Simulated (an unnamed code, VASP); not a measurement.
# BeS in two plane-wave programs

Aim: how closely do two programs agree when they are given the same cell, functional and k mesh? The cell is taken from a series of runs on this material, whose earlier steps may have relaxed, scaled, displaced or heated it; both programs get it as it stands.

Method: plane waves, with VASP 6.6.1 beside it; PBE, in the unnamed code.

## Step 1: Set-up

Symmetry: F-43m, No. 216, cubic system. The conventional cell has a = 4.852 Å, b = 4.852 Å, c = 4.852 Å, α = 90.00°, β = 90.00°, γ = 90.00°. Be has 4 S at 2.10 Å nearest. Nearest to S lie 4 Be at 2.10 Å. Farther neighbours and most contacts between anions are not listed.

## Step 2: VASP: zone-centre phonons, PBE

Second derivatives magnify differences that forces hide, and they need a tight electronic threshold.

Lines of VASP's logs that name or quote its potential files are left out.

Input file INCAR:

```
SYSTEM = BeS
PREC = Accurate
ENCUT = 600
EDIFF = 1E-08
NELM = 120
ISMEAR = 0
SIGMA = 0.01
LREAL = .FALSE.
ALGO = Normal
GGA = PE
NBANDS = 10
LORBIT = 11
LWAVE = .FALSE.
LCHARG = .FALSE.
ISIF = 2
IBRION = 8
LEPSILON = .TRUE.
LASPH = .TRUE.
GGA_COMPAT = .FALSE.
EFERMI = MIDGAP
KPAR = 2
```

Input file POSCAR:

```
BeS
1.0
    0.0000000000      2.4257548250      2.4257548250
    2.4257548250      0.0000000000      2.4257548250
    2.4257548250      2.4257548250      0.0000000000
Be S
1 1
Direct
    0.0000000000      0.0000000000      0.0000000000
    0.2500000000      0.2500000000      0.2500000000
```

Input file KPOINTS:

```
Automatic mesh
0
Gamma
8 8 8
0 0 0
```

The projector-augmented-wave data sets are Be and S (PBE family, release 64).

The run is started by

```bash
$ mpirun -np 2 vasp_std
```

Numbers of over 12 decimals in the logs are rounded to 6 here.

What it wrote:

```text
[banner, memory and clock lines left out]
running    2 mpi-ranks, on    1 nodes
 distrk:  each k-point on    1 cores,    2 groups
 distr:  one band on    1 cores,    1 groups

 POSCAR found type information on POSCAR BeS
 POSCAR found :  2 types and       2 ions
 LDA part: xc-table for (Slater+PW92), standard interpolation
 POSCAR, INCAR and KPOINTS ok, starting setup
 FFT: planning ... GRIDC
 FFT: planning ... GRID_SOFT
 FFT: planning ... GRID
 WAVECAR not read
 entering main loop
       N       E                     dE             d eps       ncg     rms          rms(c)
DAV:   1     0.230640239960E+02    0.23064E+02   -0.42172E+03   580   0.773E+02
DAV:   2    -0.896924414302E+01   -0.32033E+02   -0.30723E+02   826   0.129E+02
DAV:   3    -0.101789657908E+02   -0.12097E+01   -0.12067E+01   758   0.255E+01
DAV:   4    -0.101859592277E+02   -0.69934E-02   -0.69924E-02   784   0.218E+00
DAV:   5    -0.101859966206E+02   -0.37393E-04   -0.37392E-04   760   0.138E-01    0.565E+00
DAV:   6    -0.100509022518E+02    0.13509E+00   -0.12334E-01   654   0.181E+00    0.385E+00
DAV:   7    -0.100101365933E+02    0.40766E-01   -0.12268E-01   708   0.198E+00    0.991E-01
DAV:   8    -0.100113235419E+02   -0.11869E-02   -0.66683E-03   758   0.446E-01    0.146E-01
DAV:   9    -0.100114194629E+02   -0.95921E-04   -0.50962E-04   736   0.152E-01    0.278E-02
DAV:  10    -0.100114578057E+02   -0.38343E-04   -0.74843E-05   716   0.515E-02    0.947E-03
DAV:  11    -0.100114628269E+02   -0.50212E-05   -0.16737E-05   696   0.228E-02    0.828E-03
DAV:  12    -0.100114630801E+02   -0.25325E-06   -0.41631E-07   708   0.483E-03    0.312E-03
DAV:  13    -0.100114632513E+02   -0.17117E-06   -0.15788E-07   672   0.216E-03    0.332E-03
DAV:  14    -0.100114631894E+02    0.61941E-07   -0.16245E-08   546   0.657E-04    0.840E-04
DAV:  15    -0.100114631801E+02    0.93198E-08   -0.22094E-09   366   0.285E-04
   1 F= -.10011463E+02 E0= -.10011463E+02  d E =0.000000E+00
 Linear response reoptimize wavefunctions to high precision
DAV:   1    -0.100114631773E+02    0.27847E-08   -0.29722E-10   498   0.120E-04
DAV:   2    -0.100114631773E+02    0.50591E-11   -0.24761E-11   344   0.386E-05
 Linear response G [H, r] |phi>, progress :
  Direction:   1
       N       E                     dE             d eps       ncg     rms
RMM:   1    -0.386327114581E+02   -0.38633E+02   -0.38843E+01  1422   0.461E+01
RMM:   2    -0.315864608697E+02    0.70463E+01   -0.23079E+00   972   0.109E+01
RMM:   3    -0.316036530288E+02   -0.17192E-01   -0.32931E-02  1009   0.160E+00
RMM:   4    -0.316044425702E+02   -0.78954E-03    0.30018E-03  1025   0.248E-01
RMM:   5    -0.316048221292E+02   -0.37956E-03    0.26256E-04  1040   0.386E-02
RMM:   6    -0.316048427721E+02   -0.20643E-04    0.89250E-05  1054   0.709E-03
RMM:   7    -0.316048507278E+02   -0.79557E-05    0.11127E-05  1060   0.142E-03
RMM:   8    -0.316048513609E+02   -0.63307E-06    0.54775E-06  1006   0.460E-04
RMM:   9    -0.316048518819E+02   -0.52096E-06    0.23507E-07   848   0.283E-04
RMM:  10    -0.316048518816E+02    0.27309E-09    0.20659E-06   835   0.258E-04
RMM:  11    -0.316048518879E+02   -0.63435E-08    0.26626E-05   726   0.255E-04
RMM:  12    -0.316048518884E+02   -0.42647E-09    0.52507E-05   623   0.255E-04
RMM:  13    -0.316048518911E+02   -0.27775E-08    0.53703E-05   526   0.253E-04
 Linear response G [H, r] |phi>, progress :
  Direction:   2
       N       E                     dE             d eps       ncg     rms
RMM:   1    -0.360123488136E+02   -0.36012E+02   -0.27977E+01  1415   0.451E+01
RMM:   2    -0.326218090104E+02    0.33905E+01   -0.17933E+00   964   0.101E+01
RMM:   3    -0.326444563414E+02   -0.22647E-01   -0.26700E-02  1011   0.152E+00
RMM:   4    -0.326453436479E+02   -0.88731E-03    0.30606E-03  1020   0.239E-01
RMM:   5    -0.326457195940E+02   -0.37595E-03    0.25241E-04  1040   0.387E-02
RMM:   6    -0.326457399444E+02   -0.20350E-04    0.82052E-05  1055   0.718E-03
RMM:   7    -0.326457478717E+02   -0.79273E-05    0.57351E-06  1064   0.149E-03
RMM:   8    -0.326457484420E+02   -0.57028E-06    0.27708E-06  1018   0.501E-04
RMM:   9    -0.326457485984E+02   -0.15640E-06   -0.22038E-06   857   0.318E-04
RMM:  10    -0.326457482629E+02    0.33554E-06   -0.90486E-07   833   0.292E-04
RMM:  11    -0.326457482584E+02    0.44516E-08   -0.46230E-06   726   0.288E-04
RMM:  12    -0.326457482570E+02    0.14277E-08    0.22643E-05   618   0.287E-04
RMM:  13    -0.326457482563E+02    0.71235E-09    0.20669E-05   530   0.285E-04
 Linear response G [H, r] |phi>, progress :
  Direction:   3
       N       E                     dE             d eps       ncg     rms
RMM:   1    -0.252994759076E+02   -0.25299E+02    0.76324E+01  1375   0.448E+01
RMM:   2    -0.224060900623E+02    0.28934E+01   -0.23054E+00   952   0.101E+01
RMM:   3    -0.224114742453E+02   -0.53842E-02   -0.50517E-02   970   0.164E+00
RMM:   4    -0.224115846996E+02   -0.11045E-03   -0.93822E-04  1005   0.253E-01
[...]
N       E                     dE             d eps       ncg     rms          rms(c)
RMM:   1    -0.437076366008E+00   -0.43708E+00   -0.16188E+00  1332   0.294E+00
RMM:   2    -0.444968204361E+00   -0.78918E-02   -0.59289E-03   948   0.547E-01
RMM:   3    -0.445042436153E+00   -0.74232E-04   -0.14636E-04   977   0.737E-02
[...]
RMM:  11    -0.375448444226E+00    0.14014E-05   -0.33953E-08  3283   0.123E-04    0.165E-05
RMM:  12    -0.375448518755E+00   -0.74529E-07    0.17298E-09  1906   0.410E-05    0.119E-05
RMM:  13    -0.375448425981E+00    0.92774E-07   -0.14393E-07  1215   0.429E-05    0.377E-06
 change of polarisation eV/A/(eV/A) component  1 :     0.680     0.158     0.095
 dielectric tensor                  component  1 :     5.311     1.003     0.601
 Linear response to external field, progress :
  Direction:   2
       N       E                     dE             d eps       ncg     rms          rms(c)
RMM:   1    -0.370791595141E+00   -0.37079E+00   -0.13385E+00  4381   0.274E+00
RMM:   2    -0.377043673535E+00   -0.62521E-02   -0.51728E-03  3119   0.505E-01    0.138E+00
RMM:   3    -0.350544520419E+00    0.26499E-01   -0.23971E-02  3084   0.781E-01    0.749E-01
RMM:   4    -0.362931727245E+00   -0.12387E-01   -0.12835E-02  3206   0.604E-01    0.235E-01
RMM:   5    -0.374934515807E+00   -0.12003E-01   -0.42534E-04  3155   0.162E-01    0.585E-02
RMM:   6    -0.374809358565E+00    0.12516E-03   -0.41338E-06  3364   0.163E-02    0.409E-02
RMM:   7    -0.375379598224E+00   -0.57024E-03   -0.11408E-05  3174   0.213E-02    0.182E-03
RMM:   8    -0.375428502153E+00   -0.48904E-04   -0.26740E-07  3385   0.316E-03    0.679E-04
RMM:   9    -0.375449943330E+00   -0.21441E-04   -0.85699E-08  3302   0.129E-03    0.894E-04
RMM:  10    -0.375449633753E+00    0.30958E-06   -0.35172E-09  3476   0.319E-04    0.997E-05
RMM:  11    -0.375448226670E+00    0.14071E-05    0.16855E-08  3286   0.123E-04    0.166E-05
RMM:  12    -0.375448307535E+00   -0.80865E-07    0.79058E-09  1902   0.406E-05    0.119E-05
RMM:  13    -0.375448208656E+00    0.98879E-07    0.64483E-08  1230   0.425E-05    0.385E-06
 change of polarisation eV/A/(eV/A) component  2 :     0.148     0.680     0.078
 dielectric tensor                  component  2 :     0.939     5.311     0.495
 Linear response to external field, progress :
  Direction:   3
       N       E                     dE             d eps       ncg     rms          rms(c)
RMM:   1    -0.370728854705E+00   -0.37073E+00   -0.13379E+00  4383   0.274E+00
RMM:   2    -0.377044016194E+00   -0.63152E-02   -0.51575E-03  3122   0.505E-01    0.138E+00
RMM:   3    -0.350544848982E+00    0.26499E-01   -0.23978E-02  3088   0.781E-01    0.749E-01
RMM:   4    -0.362931536243E+00   -0.12387E-01   -0.12836E-02  3201   0.604E-01    0.235E-01
RMM:   5    -0.374935373601E+00   -0.12004E-01   -0.42525E-04  3155   0.162E-01    0.584E-02
RMM:   6    -0.374810111480E+00    0.12526E-03   -0.41855E-06  3364   0.163E-02    0.409E-02
RMM:   7    -0.375379400377E+00   -0.56929E-03   -0.11489E-05  3175   0.213E-02    0.181E-03
RMM:   8    -0.375428480353E+00   -0.49080E-04   -0.33883E-07  3388   0.317E-03    0.681E-04
RMM:   9    -0.375449925975E+00   -0.21446E-04   -0.14998E-07  3307   0.129E-03    0.892E-04
RMM:  10    -0.375449613362E+00    0.31261E-06   -0.74302E-08  3471   0.319E-04    0.100E-04
RMM:  11    -0.375448212274E+00    0.14011E-05   -0.35770E-08  3271   0.123E-04    0.165E-05
RMM:  12    -0.375448284064E+00   -0.71790E-07   -0.35794E-08  1931   0.408E-05    0.119E-05
RMM:  13    -0.375448187068E+00    0.96996E-07   -0.14799E-07  1204   0.427E-05    0.376E-06
 change of polarisation eV/A/(eV/A) component  3 :     0.116     0.138     0.680
 dielectric tensor                  component  3 :     0.732     0.872     5.311
 Linear response DOF=           2
 Linear response progress:
  Degree of freedom:   1/  2
       N       E                     dE             d eps       ncg     rms          rms(c)
RMM:   1    -0.954732475732E-02   -0.95473E-02   -0.90853E-03  4560   0.652E-01
RMM:   2    -0.823642166789E-02    0.13109E-02   -0.64003E-04  3079   0.164E-01    0.839E-02
RMM:   3    -0.818025530637E-02    0.56166E-04   -0.91444E-05  3165   0.461E-02    0.470E-02
RMM:   4    -0.824875077775E-02   -0.68495E-04   -0.11326E-04  3031   0.486E-02    0.692E-03
RMM:   5    -0.824731563397E-02    0.14351E-05   -0.32684E-05  3241   0.104E-02    0.149E-03
RMM:   6    -0.824381623825E-02    0.34994E-05   -0.12289E-07  3245   0.239E-03    0.627E-04
RMM:   7    -0.824108188178E-02    0.27344E-05   -0.13761E-07  3227   0.104E-03    0.129E-04
RMM:   8    -0.824099888183E-02    0.83000E-07   -0.59896E-07  3365   0.168E-04    0.251E-05
RMM:   9    -0.824092913459E-02    0.69747E-07   -0.11932E-07  3353   0.380E-05    0.891E-06
RMM:  10    -0.824093750197E-02   -0.83674E-08   -0.21768E-07  3441   0.150E-05    0.315E-06
RMM:  11    -0.824093701569E-02    0.48628E-09   -0.20490E-07  3374   0.814E-06    0.535E-07
RMM:  12    -0.824093761070E-02   -0.59501E-09   -0.20225E-07  2470   0.529E-06    0.172E-07
RMM:  13    -0.824093721010E-02    0.40061E-09   -0.19500E-07  1762   0.527E-06    0.332E-08
 first order change of Fermi-energy  -0.11279E+01
 force on displaced ion       1 direction 1 :  -8.391   0.000   0.000
 Born effective charge ion    1 direction 1 :   1.610   0.000   0.000
 Linear response progress:
  Degree of freedom:   2/  2
       N       E                     dE             d eps       ncg     rms          rms(c)
RMM:   1    -0.101798122733E+00   -0.10180E+00    0.25179E-02  4160   0.217E+00
RMM:   2    -0.101271340798E+00    0.52678E-03   -0.87882E-04  3040   0.277E-01    0.135E-01
RMM:   3    -0.101879452659E+00   -0.60811E-03   -0.57022E-05  3132   0.593E-02    0.733E-02
RMM:   4    -0.102684749294E+00   -0.80530E-03   -0.65081E-05  3081   0.464E-02    0.165E-02
RMM:   5    -0.102711106192E+00   -0.26357E-04   -0.74495E-06  3220   0.154E-02    0.856E-03
RMM:   6    -0.102709662854E+00    0.14433E-05    0.78197E-08  3344   0.187E-03    0.740E-03
RMM:   7    -0.102713406802E+00   -0.37439E-05   -0.62572E-08  3142   0.172E-03    0.952E-04
RMM:   8    -0.102710387804E+00    0.30190E-05    0.10524E-07  3353   0.414E-04    0.176E-04
RMM:   9    -0.102709701984E+00    0.68582E-06    0.22584E-07  3355   0.176E-04    0.135E-05
RMM:  10    -0.102709627990E+00    0.73995E-07    0.19434E-07  3488   0.505E-05    0.247E-05
RMM:  11    -0.102709692339E+00   -0.64350E-07    0.86181E-08  3493   0.267E-05    0.496E-06
RMM:  12    -0.102709685366E+00    0.69730E-08    0.73049E-08  3332   0.219E-05    0.312E-06
 first order change of Fermi-energy   0.11283E+01
 force on displaced ion       2 direction 1 :  -8.391  -0.000  -0.000
 Born effective charge ion    2 direction 1 :  -1.618   0.000   0.000
 Born effective charges drift removed
 Linear response finished
```

From OUTCAR (step 2):

```text
ion  position               nearest neighbor table
   1  0.000  0.000  0.000-   2 2.10   2 2.10   2 2.10   2 2.10
   2  0.250  0.250  0.250-   1 2.10   1 2.10   1 2.10   1 2.10

  LATTYP: Found a face centered cubic cell.
 ALAT       =     4.8515096500

 Subroutine GETGRP returns: Found 24 space group operations
 (whereof 24 operations were pure point group operations)

The static configuration has the point symmetry T_d .

 Found     29 irreducible k-points:

   k-points           NKPTS =     29   k-points in BZ     NKDIM =     29   number of bands    NBANDS=     10

   dimension x,y,z NGX =    28 NGY =   28 NGZ =   28
   dimension x,y,z NGXF=    56 NGYF=   56 NGZF=   56

   ENCUT  =  600.0 eV  44.10 Ry    6.64 a.u.   6.85  6.85  6.85*2*pi/ulx,y,z

   NELECT =       8.0000    total number of electrons

 k-points in reciprocal lattice and weights: Automatic mesh
   0.00000000  0.00000000  0.00000000       0.002
   0.12500000  0.00000000  0.00000000       0.016
   0.25000000  0.00000000  0.00000000       0.016
   0.37500000  0.00000000  0.00000000       0.016
   0.50000000  0.00000000  0.00000000       0.008
   0.12500000  0.12500000  0.00000000       0.012
   0.25000000  0.12500000  0.00000000       0.047
   0.37500000  0.12500000  0.00000000       0.047
   0.50000000  0.12500000  0.00000000       0.047
[...]
-0.37500000  0.50000000  0.12500000       0.023
  -0.25000000  0.50000000  0.25000000       0.012

 average (electrostatic) potential at core
       1 -34.4426       2 -86.1849

  Total        0.2658834      0.2658834      0.2658834      0.0000000      0.0000000     -0.0000000
  in kB       14.9221398     14.9221398     14.9221398      0.0000000      0.0000000     -0.0000000
  external PRESSURE =      14.9221398 kB  Pullay stress =       0.0000000 kB

  energy-cutoff  :      600.00
  volume of cell :       28.55
      direct lattice vectors                 reciprocal lattice vectors
     0.000000000  2.425754825  2.425754825    -0.206121408  0.206121408  0.206121408
     2.425754825  0.000000000  2.425754825     0.206121408 -0.206121408  0.206121408
     2.425754825  2.425754825  0.000000000     0.206121408  0.206121408 -0.206121408

 POSITION                                       TOTAL-FORCE (eV/Angst)
 -----------------------------------------------------------------------------------
      0.00000      0.00000      0.00000         0.000000      0.000000     -0.000000
      1.21288      1.21288      1.21288        -0.000000     -0.000000      0.000000
 -----------------------------------------------------------------------------------
    total drift:                               -0.000000     -0.000000     -0.000000

 MACROSCOPIC STATIC DIELECTRIC TENSOR (including local field effects in DFT)
 ------------------------------------------------------
           5.310745     0.000000    -0.000000
          -0.000000     5.310745     0.000000
           0.000000    -0.000000     5.310745
 ------------------------------------------------------

 PIEZOELECTRIC TENSOR (including local field effects)  for field in x, y, z        (C/m^2)
          XX          YY          ZZ          XY          YZ          ZX
  --------------------------------------------------------------------------------
  x     0.00000    -0.00000     0.00000    -0.00000    -0.64343    -0.00000
  y    -0.00000     0.00000     0.00000     0.00000    -0.00000    -0.64343
  z    -0.00000     0.00000     0.00000    -0.64343     0.00000     0.00000

 BORN EFFECTIVE CHARGES (including local field effects) (in |e|, cummulative output)
 ---------------------------------------------------------------------------------
 ion    1
    1     1.61341     0.00000     0.00000
    2     0.00000     1.61341     0.00000
    3     0.00000     0.00000     1.61341
 ion    2
    1    -1.61341     0.00000    -0.00000
    2     0.00000    -1.61341     0.00000
    3    -0.00000    -0.00000    -1.61341

 Eigenvectors and eigenvalues of the dynamical matrix
 ----------------------------------------------------

   1 f  =   17.073293 THz   107.274665 2PiTHz  569.503760 cm-1    70.609435 meV
             X         Y         Z           dx          dy          dz
      0.000000  0.000000  0.000000     0.265814    0.842588    0.000000
      1.212877  1.212877  1.212877    -0.140918   -0.446688    0.000000

   2 f  =   17.073293 THz   107.274665 2PiTHz  569.503760 cm-1    70.609435 meV
             X         Y         Z           dx          dy          dz
      0.000000  0.000000  0.000000     0.842588   -0.265814   -0.000000
      1.212877  1.212877  1.212877    -0.446688    0.140918    0.000000

   3 f  =   17.073293 THz   107.274665 2PiTHz  569.503760 cm-1    70.609435 meV
             X         Y         Z           dx          dy          dz
      0.000000  0.000000  0.000000     0.000000    0.000000   -0.883523
      1.212877  1.212877  1.212877    -0.000000    0.000000    0.468388

   4 f/i=    0.000387 THz     0.002429 2PiTHz    0.012896 cm-1     0.001599 meV
             X         Y         Z           dx          dy          dz
      0.000000  0.000000  0.000000     0.020999    0.436576   -0.168369
      1.212877  1.212877  1.212877     0.039611    0.823515   -0.317594

   5 f/i=    0.000387 THz     0.002429 2PiTHz    0.012896 cm-1     0.001599 meV
             X         Y         Z           dx          dy          dz
      0.000000  0.000000  0.000000     0.061045   -0.169654   -0.432295
      1.212877  1.212877  1.212877     0.115149   -0.320018   -0.815439

   6 f/i=    0.000387 THz     0.002429 2PiTHz    0.012896 cm-1     0.001599 meV
             X         Y         Z           dx          dy          dz
      0.000000  0.000000  0.000000    -0.463918   -0.002562   -0.064505
      1.212877  1.212877  1.212877    -0.875091   -0.004833   -0.121675

 MACROSCOPIC STATIC DIELECTRIC TENSOR IONIC CONTRIBUTION
 ------------------------------------------------------
           1.966400     0.000000     0.000000
           0.000000     1.966400     0.000000
           0.000000     0.000000     1.966400
 ------------------------------------------------------

 ELASTIC MODULI CONTR FROM IONIC RELAXATION (kBar)
 Direction    XX          YY          ZZ          XY          YZ          ZX
 --------------------------------------------------------------------------------
 XX          -0.0000      0.0000     -0.0000      0.0000     -0.0000      0.0000
 YY           0.0000     -0.0000      0.0000      0.0000     -0.0000     -0.0000
 ZZ          -0.0000      0.0000     -0.0000     -0.0000     -0.0000      0.0000
 XY           0.0000      0.0000     -0.0000   -124.6824      0.0000      0.0000
 YZ          -0.0000     -0.0000     -0.0000      0.0000   -124.6824      0.0000
 ZX           0.0000     -0.0000      0.0000      0.0000      0.0000   -124.6824
 --------------------------------------------------------------------------------

 PIEZOELECTRIC TENSOR IONIC CONTR  for field in x, y, z        (C/m^2)
          XX          YY          ZZ          XY          YZ          ZX
  --------------------------------------------------------------------------------
  x     0.00000     0.00000     0.00000     0.00000     0.46592     0.00000
  y    -0.00000     0.00000    -0.00000     0.00000     0.00000     0.46592
  z     0.00000     0.00000     0.00000     0.46592     0.00000     0.00000
```

(Part 1 of 2 ends here.)

[Lines on the potential files, build, host, timing and source positions are cut from VASP's logs without a mark.]

[Logs are printed without paths, hosts, clocks, repeated set-up lines and the standing remarks that a program may print on its own settings, such as how far it seeks lower states.]

[Hosts, paths, dates, database ids (printed as entryN), source tags and the programs' standing remarks are cut or masked in the printed files.]

[VASP runs that did not converge can be left out without a line of their own.]
